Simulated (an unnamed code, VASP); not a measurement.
## Cs2V4O9 (P4_2/m): VASP beside the unnamed code

One calculation is typed for both programs; each brings its own data sets. How far apart do they land? The structure shown is the end of the unnamed-code relaxation below.

Program: the unnamed code. Level of theory: plane waves, with VASP 6.6.1 beside it; PBE. Results are calculated unless marked as measured.

In doubt: warnings of the run leave room for a lower electronic state, so energies may not be the lowest and differences between runs may mislead.

### Step 1. The structure

Symmetry: P4_2/m, No. 84, tetragonal system. Conventional cell: a = 5.786 Å, b = 5.786 Å, c = 15.510 Å, α = 90.00°, β = 90.00°, γ = 90.00°. Nearest to Cs lie 10 O at 3.22 to 3.50 Å. Nearest to V lie 5 O at 1.64 to 2.01 Å. Nearest to O lie 1 V at 1.64 Å and 4 Cs at 3.22 to 3.38 Å. O has 3 V at 1.94 to 1.97 Å and 1 Cs at 3.50 Å nearest. Nearest to O lie 4 V at 2.01 Å. Farther neighbours and most contacts between anions are not listed.

### Step 2. The unnamed code: relaxation, PBE

The unnamed code runs on its default PAW (the set named soft_2) files.

This run makes the geometry at which the two programs are then compared.

The input, input.yaml:

```yaml
crystal:
  lattice:
    - [5.7315591, 0.0, 0.0]
    - [0.0, 5.7315591, 0.0]
    - [0.0, 0.0, 15.2721545]
  atoms:
    - { symbol: Cs, position: [0.73022535, 0.74760506, 0.5] }
    - { symbol: Cs, position: [0.74760506, 0.26977465, 0.0] }
    - { symbol: Cs, position: [0.26977465, 0.25239494, 0.5] }
    - { symbol: Cs, position: [0.25239494, 0.73022535, 0.0] }
    - { symbol: V, position: [0.28756706, 0.14706411, 0.79791976], spin: 1.0 }
    - { symbol: V, position: [0.14706411, 0.71243294, 0.70208024], spin: 1.0 }
    - { symbol: V, position: [0.71243294, 0.85293589, 0.79791976], spin: 1.0 }
    - { symbol: V, position: [0.28756706, 0.14706411, 0.20208024], spin: 1.0 }
    - { symbol: V, position: [0.14706411, 0.71243294, 0.29791976], spin: 1.0 }
    - { symbol: V, position: [0.85293589, 0.28756706, 0.29791976], spin: 1.0 }
    - { symbol: V, position: [0.85293589, 0.28756706, 0.70208024], spin: 1.0 }
    - { symbol: V, position: [0.71243294, 0.85293589, 0.20208024], spin: 1.0 }
    - { symbol: O, position: [0.7666895, 0.77742221, 0.89979276] }
    - { symbol: O, position: [0.77742221, 0.2333105, 0.60020724] }
    - { symbol: O, position: [0.22257779, 0.7666895, 0.60020724] }
    - { symbol: O, position: [0.18117806, 0.37990967, 0.28415123] }
    - { symbol: O, position: [0.62009033, 0.18117806, 0.21584877] }
    - { symbol: O, position: [0.77742221, 0.2333105, 0.39979276] }
    - { symbol: O, position: [0.81882194, 0.62009033, 0.71584877] }
    - { symbol: O, position: [0.2333105, 0.22257779, 0.89979276] }
    - { symbol: O, position: [0.37990967, 0.81882194, 0.21584877] }
    - { symbol: O, position: [0.2333105, 0.22257779, 0.10020724] }
    - { symbol: O, position: [0.37990967, 0.81882194, 0.78415123] }
    - { symbol: O, position: [0.18117806, 0.37990967, 0.71584877] }
    - { symbol: O, position: [0.0, 0.0, 0.75] }
    - { symbol: O, position: [0.62009033, 0.18117806, 0.78415123] }
    - { symbol: O, position: [0.7666895, 0.77742221, 0.10020724] }
    - { symbol: O, position: [0.81882194, 0.62009033, 0.28415123] }
    - { symbol: O, position: [0.22257779, 0.7666895, 0.39979276] }
    - { symbol: O, position: [0.0, 0.0, 0.25] }
magnetization:
  spin_polarized: true
basis:
  ecutwfc: 420
  xc_grid: 2
hamiltonian:
  xc: pbe
kpoints:
  mp_grid: { grid: [7, 7, 3] }
scf:
  occupations: { method: fermi_dirac, width: 0.05 }
  max_iter: 150
output:
  forces: true
  stress: true
relax:
  f_tol: 0.01
  max_steps: 60
  cell: {}
checkpoint:
  write: "../pbe.run"
  compress: false
  write_wavefunctions: false
  write_every: 100000
```

Run with:

```bash
$ dft run input.yaml --threads 4 --pin off --max-ram 5652MiB --backend cpu --events-out ev --progress --plain --runs-dir out
```

Numbers of over 12 decimals in the logs are rounded to 6 here.

What it wrote:

```text
Engine: dft, x86_64-unknown-linux-gnu
Pseudopotentials: kind: paw
Pseudopotential: Cs, paw, valence charge 9, recommended cutoff 420 eV (normal), Cs.paw
Pseudopotential: V, paw, valence charge 13, recommended cutoff 420 eV (normal), V.paw
Pseudopotential: O, paw, valence charge 6, recommended cutoff 420 eV (normal), O.paw
Functional definition: PBE
  parameter kappa = 0.804
  parameter beta = 0.066725
  exchange = pbe_x(kappa = kappa, mu = beta*pi^2/3)
  correlation = pbe_c(beta = beta)
Crystal: 30 atoms, lattice volume = 501.702 Å³
Basis set: ecut = 420 eV, 9847 PW (Γ), exchange–correlation on 80×80×216 points (8 copies of the dense FFT grid, shifted against one another)
Bands: 158, of which v1, the nominal top of the filled ones, is band 124 counted from 1 (123 counted from 0)
Symmetry: 8 space group operations
Space group: P42/m (ITA 84), of the structure as read, at distance tolerance 7.9e-5 Å
Magnetic group: BNS 84.51 (UNI 711), of the structure as read, at distance tolerance 7.9e-5 Å
k-points: 26 of 147
Non-local potential: Cs, projectors of the file, l = 0: 3, l = 1: 2, l = 2: 2, l = 3: 2
Non-local potential: V, projectors of the file, l = 0: 3, l = 1: 2, l = 2: 3, l = 3: 1
Non-local potential: O, projectors of the file, l = 0: 2, l = 1: 2, l = 2: 1
PAW form: soft (Blöchl's): semilocal exchange-correlation on the pseudo side does not see the compensation charge
PAW one-centre angular grid: Cs, 194 points (default); XC on 64 Gauss nodes
PAW one-centre angular grid: V, 590 points (default); XC on 64 Gauss nodes
PAW one-centre angular grid: O, 110 points (default); XC on 64 Gauss nodes
Initial density: superposition of atomic densities (chi_scale 0.1, normalization cell, long waves kept (reshape's long-wave potential 0.23 eV rms))
Starting moments: Σ|m| = 8 μB on 8 of 30 sites
Initial wavefunctions: pseudopotential atomic-orbital guess
Functional: x = pbe(κ = 0.804, μ = 0.219515), c = pbe(β = 0.066725)
SCF iter   1: F=—  HF=-56224.448407 eV  |F-HF|=—  |Δ(HF+E_count)|=         —  Δρ=3.38e-2 (↑3.38e-2 ↓2.42e-2)  dr2=1.65e1  dr2_m=1.33e0  M=7.972 μB ∫|m|=8.448 μB  β_m=0.30  ethr=3.10e-3  ⟨swp⟩=6.1  Hψ=29484  notcnv=0
Mixer restart at iter 1: flushing history
preconditioner: auto → Resta (q_TF=auto, 2.426 Å⁻¹)  ε∞=5.1  [insulator: Δε(μ)=0.281 eV  Ē_g=10.889 eV  σ=0.050 eV  W_gap=0.89  n_scr=110 (ndim 8)  ℏωp=22.0 eV  f_vac=0.010  D(μ)=1.12/eV (n_scr^D=2)  ε∞_Penn≈5.1]
spin=Collinear: Resta preconditioning applied to the charge; magnetization (m = ρ↑ − ρ↓) channel mixes plain (no charge-response kernel on spin).
SCF iter   2: F=—  HF=-56220.654383 eV  |F-HF|=—  |Δ(HF+E_count)|=    3.79e0  Δρ=2.64e-2 (↑2.64e-2 ↓1.71e-2)  dr2=7.63e0  dr2_m=8.03e-1  M=7.994 μB ∫|m|=8.662 μB  β_m=0.56  ethr=3.10e-3  ⟨swp⟩=2.0  Hψ=10472  notcnv=0  defer=542
SCF iter   3: F=—  HF=-56222.117799 eV  |F-HF|=—  |Δ(HF+E_count)|=    1.46e0  Δρ=8.83e-3 (↑8.83e-3 ↓8.57e-3)  dr2=2.21e0  dr2_m=4.71e-2  M=8.000 μB ∫|m|=8.894 μB  β_m=0.57  ethr=3.08e-3  ⟨swp⟩=2.5  Hψ=13566  notcnv=0  defer=543
SCF iter   4: F=—  HF=-56221.988882 eV  |F-HF|=—  |Δ(HF+E_count)|=   1.29e-1  Δρ=4.24e-3 (↑4.24e-3 ↓3.33e-3)  dr2=3.60e-1  dr2_m=4.71e-3  M=8.000 μB ∫|m|=9.108 μB  β_m=0.69  ethr=8.90e-4  ⟨swp⟩=2.5  Hψ=14124  notcnv=0  defer=587
SCF iter   5: F=—  HF=-56221.999150 eV  |F-HF|=—  |Δ(HF+E_count)|=   1.03e-2  Δρ=2.68e-3 (↑2.68e-3 ↓2.64e-3)  dr2=1.65e-1  dr2_m=6.61e-4  M=8.000 μB ∫|m|=9.105 μB  β_m=0.66  ethr=1.45e-4  ⟨swp⟩=2.0  Hψ=13910  notcnv=0  defer=587
SCF iter   6: F=—  HF=-56222.000983 eV  |F-HF|=—  |Δ(HF+E_count)|=         —  Δρ=1.02e-3 (↑1.02e-3 ↓9.90e-4)  dr2=3.11e-2  dr2_m=6.01e-5  M=8.000 μB ∫|m|=9.134 μB  β_m=0.66  ethr=6.66e-5  ⟨swp⟩=2.0  Hψ=13062  notcnv=0  defer=587
SCF iter   7: F=—  HF=-56222.009804 eV  |F-HF|=—  |Δ(HF+E_count)|=   8.82e-3  Δρ=3.91e-4 (↑3.91e-4 ↓3.82e-4)  dr2=4.37e-3  dr2_m=4.91e-5  M=8.000 μB ∫|m|=9.148 μB  β_m=0.83  ethr=1.25e-5  ⟨swp⟩=1.6  Hψ=11860  notcnv=0  defer=587
SCF iter   8: F=—  HF=-56222.014783 eV  |F-HF|=—  |Δ(HF+E_count)|=   4.98e-3  Δρ=3.50e-4 (↑3.50e-4 ↓3.24e-4)  dr2=1.96e-3  dr2_m=3.60e-6  M=8.000 μB ∫|m|=9.154 μB  β_m=0.66  ethr=1.76e-6  ⟨swp⟩=2.0  Hψ=12796  notcnv=0  defer=610
SCF iter   9: F=—  HF=-56222.014603 eV  |F-HF|=—  |Δ(HF+E_count)|=   1.80e-4  Δρ=9.08e-5 (↑9.08e-5 ↓7.23e-5)  dr2=1.12e-4  dr2_m=2.74e-6  M=8.000 μB ∫|m|=9.155 μB  β_m=0.83  ethr=7.90e-7  ⟨swp⟩=2.1  Hψ=12540  notcnv=0  defer=611
SCF iter  10: F=—  HF=-56222.014769 eV  |F-HF|=—  |Δ(HF+E_count)|=   1.66e-4  Δρ=1.67e-5 (↑1.65e-5 ↓1.67e-5)  dr2=7.57e-6  dr2_m=1.02e-7  M=8.000 μB ∫|m|=9.154 μB  β_m=0.92  ethr=4.50e-8  ⟨swp⟩=2.0  Hψ=12890  notcnv=0  defer=607
SCF iter  11: F=—  HF=-56222.015489 eV  |F-HF|=—  |Δ(HF+E_count)|=   7.19e-4  Δρ=1.17e-5 (↑1.17e-5 ↓8.40e-6)  dr2=1.65e-6  dr2_m=2.89e-8  M=8.000 μB ∫|m|=9.154 μB  β_m=0.96  ethr=3.05e-9  ⟨swp⟩=2.0  Hψ=14680  notcnv=0  defer=607
[...]
WARN: an SCF from antiferromagnetic starting moments (0.00, 0.00, 0.00, 0.00, 1.00, -1.00, -1.00, -1.00, 1.00, -1.00, 1.00, 1.00, 0.00, 0.00, 0.00, 0.00, 0.00, 0.00, 0.00, 0.00, 0.00, 0.00, 0.00, 0.00, 0.00, 0.00, 0.00, 0.00, 0.00, 0.00 Bohr magnetons, atom by atom) was not made, by what the run has read of turns of its moments that order reads lower: the deck asks for what bars it, or types moments that do (magnetiz [...]
SCF converged after 9 iterations
Magnetization: 8.0000 μB (128.0000 up, 120.0000 down)
Absolute magnetization: 9.1821 μB (∫|ρ↑−ρ↓|, with the PAW one-centre terms)
Spin contamination: 0.0581 ħ² per cell (⟨S²⟩ above its minimum at these occupations)
Per-site moments (μB) at R_I (Å): [(-0.000504216, 1.328572), (-0.000504216, 1.328572), (-0.000504216, 1.328572), (-0.000504216, 1.328572), (0.679447, 0.677233), (0.679447, 0.677233), (0.679447, 0.677233), (0.679447, 0.677233), (0.679447, 0.677233), (0.679447, 0.677233), (0.679447, 0.677233), (0.679447, 0.677233), (-0.048308, 0.677233), (-0.048308, 0.677233), (-0.048308, 0.677233), (0.00166254, 0.798481), (0.00166254, [...]
Free energy (F): -56222.096998 eV
Harris-Foulkes:  -56222.096998 eV  (|F-HF|=1.16e-10)
Internal energy: -56222.096695 eV  (E = F + TS)
E sigma→0 (E₀):  -56222.096846 eV
Entropy (-TS):   -0.000302 eV (-0.010 meV/atom)
Fermi energy:    7.740146 eV
--- Per-component energies (eV) ---
  E_band       = -2716.262581
  E_kinetic    = 6398.812818
  E_local      = -29340.749265  (includes V_loc(G=0)·N_el)
  E_nonlocal   = 604.895254
  E_hartree    = 12713.099842
  E_xc         = -3064.828064
  E_vxc        = -3516.441942  (∫ρ·V_xc dr)
  E_paw        = -32003.510805  (= ΣΔE_a)
  E_vpaw       = -2289.026707  (= ΣTr[D̂ρ^β])
  E_aug_tail   = 0.046030  (compensation charges beyond the density's cutoff)
  E_ewald      = -11529.862506
  E_smearing   = -0.000302  (= −TS)
  E_closure    = 0.000000  (closes the sum)
  Σ components = -56222.096998   (vs F -56222.096998, Δ=0.00e0)
--- Forces (eV/Å), atoms counted from 1 ---
  atom   1  Cs    -0.00098786     0.00221362     0.00000000
  atom   2  Cs     0.00221362     0.00098786     0.00000000
  atom   3  Cs     0.00098786    -0.00221362     0.00000000
  atom   4  Cs    -0.00221362    -0.00098786     0.00000000
  atom   5  V     -0.00088185    -0.00138848    -0.00258734
  atom   6  V     -0.00138848     0.00088185     0.00258734
  atom   7  V      0.00088185     0.00138848    -0.00258734
  atom   8  V     -0.00088185    -0.00138848     0.00258734
  atom   9  V     -0.00138848     0.00088185    -0.00258734
  atom  10  V      0.00138848    -0.00088185    -0.00258734
  atom  11  V      0.00138848    -0.00088185     0.00258734
  atom  12  V      0.00088185     0.00138848     0.00258734
  atom  13  O      0.00054705    -0.00076970    -0.00010751
  atom  14  O     -0.00076970    -0.00054705     0.00010751
  atom  15  O      0.00076970     0.00054705     0.00010751
  atom  16  O     -0.00153505     0.00539696    -0.00004718
  atom  17  O     -0.00539696    -0.00153505     0.00004718
  atom  18  O     -0.00076970    -0.00054705    -0.00010751
  atom  19  O      0.00153505    -0.00539696     0.00004718
  atom  20  O     -0.00054705     0.00076970    -0.00010751
  atom  21  O      0.00539696     0.00153505     0.00004718
  atom  22  O     -0.00054705     0.00076970     0.00010751
  atom  23  O      0.00539696     0.00153505    -0.00004718
  atom  24  O     -0.00153505     0.00539696     0.00004718
  atom  25  O      0.00000000     0.00000000    -0.00000000
  atom  26  O     -0.00539696    -0.00153505    -0.00004718
  atom  27  O      0.00054705    -0.00076970     0.00010751
  atom  28  O      0.00153505    -0.00539696    -0.00004718
  atom  29  O      0.00076970     0.00054705    -0.00010751
  atom  30  O      0.00000000     0.00000000     0.00000000
  max |Σ_I F_I| component: 7.81e-18 eV/Å
--- Stress (GPa, compression-positive) ---
        0.009636      -0.000000       0.000000
        0.000000       0.009636       0.000000
        0.000000       0.000000       0.015286
  P = ⅓ Tr σ = 0.0115 GPa (0.115 kbar)
--- Relaxed structure (7 steps of the walk, 7 accepted, 2 SCFs on fresh bases) ---
  F+E_penalty+E_count = -56222.09699758 eV   max|allowed force component| = 5.397e-3 eV/Å   (the final SCF, on the basis selected at the relaxed cell)
  cell:  # Å, volume = 519.2160 Å³
    - [5.785784, 0, 0.0]
    - [0, 5.785784, 0.0]
    - [0.0, 0.0, 15.510422]
  atoms:
    - { symbol: Cs, position: [0.733901, 0.749131, 0.5] }
    - { symbol: Cs, position: [0.749131, 0.266099, 0] }
    - { symbol: Cs, position: [0.266099, 0.250869, 0.5] }
    - { symbol: Cs, position: [0.250869, 0.733901, 0] }
    - { symbol: V, position: [0.288527, 0.146277, 0.796914] }
    - { symbol: V, position: [0.146277, 0.711473, 0.703086] }
    - { symbol: V, position: [0.711473, 0.853723, 0.796914] }
    - { symbol: V, position: [0.288527, 0.146277, 0.203086] }
    - { symbol: V, position: [0.146277, 0.711473, 0.296914] }
    - { symbol: V, position: [0.853723, 0.288527, 0.296914] }
    - { symbol: V, position: [0.853723, 0.288527, 0.703086] }
    - { symbol: V, position: [0.711473, 0.853723, 0.203086] }
    - { symbol: O, position: [0.762734, 0.782107, 0.897537] }
    - { symbol: O, position: [0.782107, 0.237266, 0.602463] }
    - { symbol: O, position: [0.217893, 0.762734, 0.602463] }
    - { symbol: O, position: [0.179621, 0.380881, 0.282326] }
    - { symbol: O, position: [0.619119, 0.179621, 0.217674] }
    - { symbol: O, position: [0.782107, 0.237266, 0.397537] }
    - { symbol: O, position: [0.820379, 0.619119, 0.717674] }
    - { symbol: O, position: [0.237266, 0.217893, 0.897537] }
    - { symbol: O, position: [0.380881, 0.820379, 0.217674] }
    - { symbol: O, position: [0.237266, 0.217893, 0.102463] }
    - { symbol: O, position: [0.380881, 0.820379, 0.782326] }
    - { symbol: O, position: [0.179621, 0.380881, 0.717674] }
    - { symbol: O, position: [0, 0, 0.750000] }
    - { symbol: O, position: [0.619119, 0.179621, 0.782326] }
    - { symbol: O, position: [0.762734, 0.782107, 0.102463] }
    - { symbol: O, position: [0.820379, 0.619119, 0.282326] }
    - { symbol: O, position: [0.217893, 0.762734, 0.397537] }
    - { symbol: O, position: [0, 0, 0.25] }
```

Elapsed: 9.1 min, on 4 threads of Intel Xeon Platinum 8488C (Sapphire Rapids), shared host; peak memory 3.9 GiB.

(Part 1 of 2 ends here.)

[Lines on the potential files, build, host, timing and source positions are cut from VASP's logs without a mark.]

[Logs are printed without paths, hosts, clocks, repeated set-up lines and the standing remarks that a program may print on its own settings, such as how far it seeks lower states.]

[Hosts, paths, dates, database ids (printed as entryN), source tags and the programs' standing remarks are cut or masked in the printed files.]

[VASP runs that did not converge can be left out without a line of their own.]
